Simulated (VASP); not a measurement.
# Ta3Ru (Cmmm) in VASP: notebook

Ta3Ru is run at these levels: PBEsol; tasks: single point.

Program: VASP 6.6.1. These are calculated values, not measurements. Logs are shortened: lines on timing, memory, paths and dates and some standing lists are left out, and cuts for length are marked.

## (1) The cell of the first run

Symmetry: Cmmm, No. 65, orthorhombic system. Conventional cell: a = 3.367 Å, b = 4.775 Å, c = 8.877 Å, α = 90.00°, β = 90.00°, γ = 90.00°. Ta (site symmetry mm2) has 4 Ru at 2.69 to 3.18 Å and 10 Ta at 2.88 to 3.37 Å within 3.5 Å. Within 3.8 Å of Ta (site symmetry mmm) lie 14 Ta at 2.88 to 3.37 Å. Within 3.5 Å of Ru (site symmetry mmm) lie 8 Ta at 2.69 to 3.18 Å and 6 Ru at 2.92 to 3.37 Å.

## (2) Single point, PBEsol (strain +0.030 along x and y, +0.015 along z)

File INCAR:

```
ALGO = Fast ; EDIFF = 1E-7
ENCUT = 520 ; GGA = PS
ISIF = 2 ; ISMEAR = 0
LASPH = T ; LCHARG = T
LELF = T ; LREAL = F
LVHAR = T ; LWAVE = F
NBANDS = 32 ; NELM = 60
PREC = Accurate ; SIGMA = 0.15
```

File KPOINTS:

```
k-points
0
Gamma
  18 18 6
```

File POSCAR:

```
Ta3Ru
1.0
    1.6836609630     -2.3875883576      0.0000000000
    1.6836609630      2.3875883576      0.0000000000
    0.0000000000      0.0000000000      8.8769588924
Ta Ru
3 1
Direct
    0.5000000000      0.5000000000      0.7635524487
    0.0000000000      0.0000000000      0.5000000000
    0.5000000000      0.5000000000      0.2364475513
    0.0000000000      0.0000000000      0.0000000000
```

Potentials or basis: VASP PAW PBE potentials, release 64 (Ta_pv, Ru_pv).

On the command line:

```sh
$ cat potpaw_PBE.64/Ta_pv/POTCAR potpaw_PBE.64/Ru_pv/POTCAR > POTCAR
$ mpirun -np 1 vasp_std > vasp.out
```

OUTCAR:

```text
EDIFF = 1E-7
   ENCUT = 520
   GGA = PS
   ISIF = 2
   ISMEAR = 0
   LASPH = T
   LREAL = F
   NELM = 60
   PREC = Accurate

 ion  position               nearest neighbor table
   1  0.500  0.500  0.764-   4 2.69   4 2.69   2 2.88   2 2.88   4 3.18   4 3.18   2 3.34   2 3.34

   2  0.000  0.000  0.500-   1 2.88   3 2.88   1 2.88   3 2.88   1 3.34   3 3.34   1 3.34   3 3.34

   3  0.500  0.500  0.236-   4 2.69   4 2.69   2 2.88   2 2.88   4 3.18   4 3.18   2 3.34   2 3.34

   4  0.000  0.000  0.000-   1 2.69   3 2.69   1 2.69   3 2.69   1 3.18   3 3.18   1 3.18   3 3.18

  LATTYP: Found a base centered orthorhombic cell.
 ALAT       =     3.3673219260
 B/A-ratio  =     1.4180933157
 C/A-ratio  =     2.6362073741

  Lattice vectors:

 A1 = (   1.6836609630,  -2.3875883576,   0.0000000000)
 A2 = (   1.6836609630,   2.3875883576,   0.0000000000)
 A3 = (   0.0000000000,   0.0000000000,   8.8769588924)

Analysis of symmetry for initial positions (statically):
=====================================================================
 Subroutine PRICEL returns:
 Original cell was already a primitive cell.

 Routine SETGRP: Setting up the symmetry group for a
 base centered orthorhombic supercell.

 Subroutine GETGRP returns: Found  8 space group operations
 (whereof  8 operations were pure point group operations)
 out of a pool of  8 trial point group operations.

The static configuration has the point symmetry D_2h.

Analysis of symmetry for dynamics (positions and initial velocities):
=====================================================================
 Subroutine PRICEL returns:
 Original cell was already a primitive cell.

 Routine SETGRP: Setting up the symmetry group for a
 base centered orthorhombic supercell.

 Subroutine GETGRP returns: Found  8 space group operations
 (whereof  8 operations were pure point group operations)
 out of a pool of  8 trial point group operations.

The dynamic configuration has the point symmetry D_2h.

 Subroutine INISYM returns: Found  8 space group operations
 (whereof  8 operations are pure point group operations),
 and found     1 'primitive' translations

----------------------------------------------------------------------------------------

                                     Primitive cell

  volume of cell :      71.3688

  direct lattice vectors                    reciprocal lattice vectors
     1.683660963 -2.387588358  0.000000000     0.296971903 -0.209416334  0.000000000
     1.683660963  2.387588358  0.000000000     0.296971903  0.209416334  0.000000000
     0.000000000  0.000000000  8.876958892     0.000000000  0.000000000  0.112651192

  length of vectors
     2.921522275  2.921522275  8.876958892     0.363383423  0.363383423  0.112651192

  position of ions in fractional coordinates (direct lattice)
     0.500000000  0.500000000  0.763552449
     0.000000000  0.000000000  0.500000000
     0.500000000  0.500000000  0.236447551
     0.000000000  0.000000000  0.000000000

  ion indices of the primitive-cell ions
   primitive index   ion index
                 1           1
                 2           2
                 3           3
                 4           4

----------------------------------------------------------------------------------------

 KPOINTS: k-points

Automatic generation of k-mesh.
 Grid dimensions read from file:
 generate k-points for:   18   18    6

 Generating k-lattice:

  Cartesian coordinates                     Fractional coordinates (reciprocal lattice)
     0.016498439 -0.011634241  0.000000000     0.055555556  0.000000000  0.000000000
     0.016498439  0.011634241  0.000000000     0.000000000  0.055555556  0.000000000
     0.000000000  0.000000000  0.018775199     0.000000000  0.000000000  0.166666667

  Length of vectors
     0.020187968  0.020187968  0.018775199

  Shift w.r.t. Gamma in fractional coordinates (k-lattice)
     0.000000000  0.000000000  0.000000000

 Subroutine IBZKPT returns following result:
 ===========================================

 Found    364 irreducible k-points:

 Following reciprocal coordinates:
            Coordinates               Weight
  0.000000  0.000000  0.000000      1.000000
  0.055556 -0.000000  0.000000      4.000000
  0.111111 -0.000000  0.000000      4.000000
  0.166667 -0.000000  0.000000      4.000000
  0.222222  0.000000  0.000000      4.000000
  0.277778  0.000000  0.000000      4.000000
[... 16 lines left out ...]
 -0.277778  0.055556  0.000000      4.000000
 -0.222222  0.055556  0.000000      4.000000
 [... further k-points ...]
   k-points           NKPTS =    364   k-points in BZ     NKDIM =    364   number of bands    NBANDS=     32
   number of dos      NEDOS =    301   number of ions     NIONS =      4
   total plane-waves  NPLWV =  40320
   dimension x,y,z NGX =    24 NGY =   24 NGZ =   70
   dimension x,y,z NGXF=    48 NGYF=   48 NGZF=  140
   ions per type =               3   1
   NGX,Y,Z   is equivalent  to a cutoff of  13.66, 13.66, 13.11 a.u.
   NGXF,Y,Z  is equivalent  to a cutoff of  27.31, 27.31, 26.22 a.u.
 SYSTEM =  unknown system
   PREC   = accura    normal or accurate (medium, high low for compatibility)
   ISTART =      0    job   : 0-new  1-cont  2-samecut
   ICHARG =      2    charge: 1-file 2-atom 10-const
   ISPIN  =      1    spin polarized calculation?
   LNONCOLLINEAR =      F non collinear calculations
   LSORBIT =      F    spin-orbit coupling
   LASPH  =      T    aspherical Exc in radial PAW
   ENCUT  =  520.0 eV  38.22 Ry    6.18 a.u.   5.43  5.43 16.51*2*pi/ulx,y,z
   NELM   =     60;   NELMIN=  2; NELMDL= -5     # of ELM steps
   EDIFF  = 0.1E-06   stopping-criterion for ELM
   LREAL  =      F    real-space projection
   EDIFFG = 0.1E-05   stopping-criterion for IOM
   NSW    =      0    number of steps for IOM
   IBRION =     -1    ionic relax: 0-MD 1-quasi-New 2-CG
   NFREE  =      0    steps in history (QN), initial steepest desc. (CG)
   ISIF   =      2    stress and relaxation
   ISYM   =      2    0-nonsym 1-usesym 2-fastsym
   POTIM  = 0.5000    time-step for ionic-motion
   TEBEG  =    0.0;   TEEND  =   0.0 temperature during run
   PSTRESS=    0.0 pullay stress
   NELECT =      47.0000    total number of electrons
   NUPDOWN=      -1.0000    fix difference up-down
   EMIN   =  10.00;   EMAX   =-10.00  energy-range for DOS
   EFERMI =   0.00;   METHOD = LEGACY
   ISMEAR =     0;   SIGMA  =   0.15  broadening in eV -4-tet -1-fermi 0-gaus
   EFERMI_NEDOS =   21; number of points for ismear=-14 and -15
   IALGO  =     68    algorithm
   IMIX   =      4    mixing-type and parameters
     AMIX     =   0.40;   BMIX     =  1.00
     AMIX_MAG =   1.60;   BMIX_MAG =  1.00
  volume/ion in A,a.u.               =      17.84       120.41
  Fermi-wavevector in a.u.,A,eV,Ry     =   1.424311  2.691557 27.601601  2.028660
  Thomas-Fermi vector in A             =   2.544815
   LORBIT       =      0    0 simple, 1 ext, 2 COOP (PROOUT), +10 PAW based schemes
   GGA     = PS    functional components
   LHFCALC =     F    Hartree Fock is set to
   AEXX    =    0.0000 exact exchange contribution
   IVDW    =     0    specifies the selected vdW correction
   LEPSILON=     F    determine dielectric tensor
   LRPA    =     F    only Hartree local field effects (RPA)
 non-spin polarized calculation
 RMM-DIIS sequential band-by-band and
 Gauss-broadening in eV      SIGMA  =   0.15
  energy-cutoff  :      520.00
  volume of cell :       71.37
 maximum number of plane-waves:      1955
 NGX is ok and might be reduce to    24
   NGX = 11   NGY = 11   NGZ = 33

 number of electron      47.0000002 magnetization

 Free energy of the ion-electron system (eV)
  ---------------------------------------------------
  ext. energy  EPLUGINS =         0.00000000
  ---------------------------------------------------
  free energy    TOTEN  =       -47.97960880 eV

  energy without entropy =      -47.93102935  energy(sigma->0) =      -47.95531907

 E-fermi :   6.4399     XC(G=0): -12.7524

 val. band max:        6.4386343122   @ k =  -0.2222   0.1111   0.0000
 cond. band min:       6.4399906332   @ k =   0.5000   0.4444   0.1667
 fundamental gap:      0.0013563210
 Fermi energy:         6.4398686062

 k-point     1 :       0.0000    0.0000    0.0000
  band No.  band energies     occupation
      1     -36.2707      2.00000
      2     -36.1022      2.00000
      3     -35.9395      2.00000
      4     -27.9376      2.00000
      5     -27.7285      2.00000
      6     -27.4021      2.00000
[... 24 lines left out ...]
     31       9.7870      0.00000
     32       9.9475      0.00000

 k-point     2 :       0.0556   -0.0000    0.0000
  band No.  band energies     occupation
      1     -36.2698      2.00000
      2     -36.1060      2.00000
      3     -35.9439      2.00000
      4     -27.9322      2.00000
      5     -27.7289      2.00000
      6     -27.4112      2.00000
[... 24 lines left out ...]
     31       9.6417      0.00000
     32      10.0032      0.00000

 k-point     3 :       0.1111   -0.0000    0.0000
  band No.  band energies     occupation
      1     -36.2672      2.00000
      2     -36.1177      2.00000
      3     -35.9555      2.00000
      4     -27.9170      2.00000
      5     -27.7311      2.00000
      6     -27.4443      2.00000
[... 24 lines left out ...]
     31       9.5662      0.00000
     32       9.9244      0.00000

 k-point     4 :       0.1667   -0.0000    0.0000
  band No.  band energies     occupation
      1     -36.2632      2.00000
      2     -36.1385      2.00000
      3     -35.9705      2.00000
      4     -27.8946      2.00000
      5     -27.7377      2.00000
      6     -27.5112      2.00000
[... 654 lines left out ...]
     31      10.1297      0.00000
     32      10.4925      0.00000

 k-point    23 :      -0.2778    0.0556    0.0000
  band No.  band energies     occupation
      1     -36.2530      2.00000
      2     -36.1942      2.00000
      3     -36.0019      2.00000
      4     -27.8709      2.00000
      5     -27.7665      2.00000
      6     -27.6949      2.00000
[... 24 lines left out ...]
     31      10.0600      0.00000
     32      10.3698      0.00000

 k-point    24 :      -0.2222    0.0556    0.0000
  band No.  band energies     occupation
      1     -36.2581      2.00000
      2     -36.1595      2.00000
      3     -35.9911      2.00000
      4     -27.8781      2.00000
      5     -27.7349      2.00000
      6     -27.5921      2.00000
[... 24 lines left out ...]
     31       9.5600      0.00000
     32       9.9388      0.00000

 [... further k-points ...]
[... 5 lines left out ...]
  --------------------------------------------------------------------------------------
  -------------------------------------------------------------------------------------
  Total       -6.4231355     -6.7787489     -6.4045612     -0.0000000      0.0000000      0.0000000
  in kB     -144.1947222   -152.1779855   -143.7777444     -0.0000000      0.0000000      0.0000000
  external PRESSURE =    -146.7168174 kB  Pullay stress =       0.0000000 kB

 VOLUME and BASIS-vectors are now :
 -----------------------------------------------------------------------------
  energy-cutoff  :      520.00
  volume of cell :       71.37
      direct lattice vectors                 reciprocal lattice vectors
     1.683660963 -2.387588358  0.000000000     0.296971903 -0.209416334  0.000000000
     1.683660963  2.387588358  0.000000000     0.296971903  0.209416334  0.000000000
     0.000000000  0.000000000  8.876958892     0.000000000  0.000000000  0.112651192

 POSITION                                       TOTAL-FORCE (eV/Angst)
 -----------------------------------------------------------------------------------
      1.68366      0.00000      6.77802        -0.000000      0.000000      0.166471
      0.00000      0.00000      4.43848         0.000000      0.000000      0.000000
      1.68366      0.00000      2.09894         0.000000      0.000000     -0.166471
      0.00000      0.00000      0.00000         0.000000      0.000000      0.000000
 -----------------------------------------------------------------------------------
    total drift:                                0.000000     -0.000000      0.000000

  FREE ENERGIE OF THE ION-ELECTRON SYSTEM (eV)
  ---------------------------------------------------
  free  energy   TOTEN  =       -47.9796087954 eV

  energy  without entropy=      -47.9310293496  energy(sigma->0) =      -47.95531907
```

It took 17 min on 1 thread of Intel Xeon Platinum 8488C (Sapphire Rapids), shared host; peak memory 0.75 GiB.

Results:

```
Free energy            : -47.9796 eV
Pressure               : -14.7 GPa
Largest force          : 0.166 eV/Å
Band gap on the k mesh : zero (an odd number of electrons rules out a gap without spin polarisation)
```

Forces in eV/Å, atoms in the order of the input:
```
Ta   0.000  0.000  0.166
Ta   0.000  0.000  0.000
Ta   0.000  0.000 -0.166
Ru   0.000  0.000  0.000
```

Caveat: the cell differs from its parent crystal (strain +0.030 along x and y, +0.015 along z); the cell stands under tension; the PAW data sets were made with another functional, which shifts forces and pressure a little; spin-orbit coupling is left out, which moves the levels of the heavy elements.

## (3) Single point, PBEsol (strain +0.030 along x and y, -0.030 along z)

File INCAR:

```
SYSTEM = Ta3Ru
PREC = Accurate ; ENCUT = 520
EDIFF = 1E-7 ; ISMEAR = 0
SIGMA = 0.15 ; LREAL = .FALSE.
LASPH = .TRUE. ; NELM = 80
ALGO = Fast ; ISIF = 2
LWAVE = .FALSE. ; LCHARG = .TRUE.
GGA = PS ; LELF = .TRUE.
LVHAR = .TRUE. ; NBANDS = 32
```

File KPOINTS:

```
Automatic mesh
0
G
  18 18 6
  0 0 0
```

POSCAR, as its differences from that of step 2:

```diff
@@ -4,3 +4,3 @@
     1.6836609630      2.3875883576      0.0000000000
-    0.0000000000      0.0000000000      8.8769588924
+    0.0000000000      0.0000000000      8.4833991386
 Ta Ru
```

Potentials or basis: VASP PAW PBE potentials, release 64 (Ta_pv, Ru_pv).

On the command line:

```sh
$ cat potpaw_PBE.64/Ta_pv/POTCAR potpaw_PBE.64/Ru_pv/POTCAR > POTCAR
$ mpirun -np 1 vasp_std > vasp.out
```

Run time: 14 min. Hardware: 1 thread of Intel Xeon Platinum 8559C (Emerald Rapids), shared host; peak memory 0.71 GiB.

The run converged. Its results:

```yaml
Free_energy: -48.1238 eV
Pressure: -5.0 GPa
Largest_force: 0.064 eV/Å
Band_gap_on_the_k_mesh: zero (an odd number of electrons rules out a gap without spin polarisation)
```

Forces in eV/Å, atoms in the order of the input:
```
Ta   0.000  0.000  0.064
Ta   0.000  0.000  0.000
Ta   0.000  0.000 -0.064
Ru   0.000  0.000  0.000
```

Stress tensor (GPa, compression positive):
```
 -4.48   0.00   0.00
  0.00 -10.78   0.00
  0.00   0.00   0.33
```

Levels at points of the mesh, in eV from the Fermi level:
```csv
k point,band 19,band 20,band 21,band 22,band 23,band 24,band 25,band 26,band 27,band 28
"(0.00, 0.00, 0.00)",-1.40,-1.26,-0.93,-0.69,-0.59,0.28,0.66,1.16,1.58,2.51
"(0.50, 0.00, 0.00)",-1.99,-1.39,-1.37,-1.13,-0.17,0.21,1.24,1.32,2.60,2.97
"(0.50, 0.50, 0.00)",-2.67,-2.50,-0.21,-0.04,0.45,0.75,0.86,1.83,3.90,4.32
"(0.00, 0.00, 0.50)",-1.65,-1.42,-0.59,-0.26,-0.17,0.33,0.55,0.62,1.38,1.45
"(0.50, 0.00, 0.50)",-1.61,-1.41,-0.82,-0.53,-0.12,0.28,0.31,0.58,2.84,3.17
"(0.50, 0.50, 0.50)",-3.49,-1.48,-0.73,-0.64,0.86,0.88,2.92,2.99,3.06,3.67
```

Caveat: the cell differs from its parent crystal (strain +0.030 along x and y, -0.030 along z); the stress differs along the axes, from -11 to 0 GPa; the PAW data sets were made with another functional, which shifts forces and pressure a little; spin-orbit coupling is left out, which moves the levels of the heavy elements.

(Part 1 of 2 ends here.)
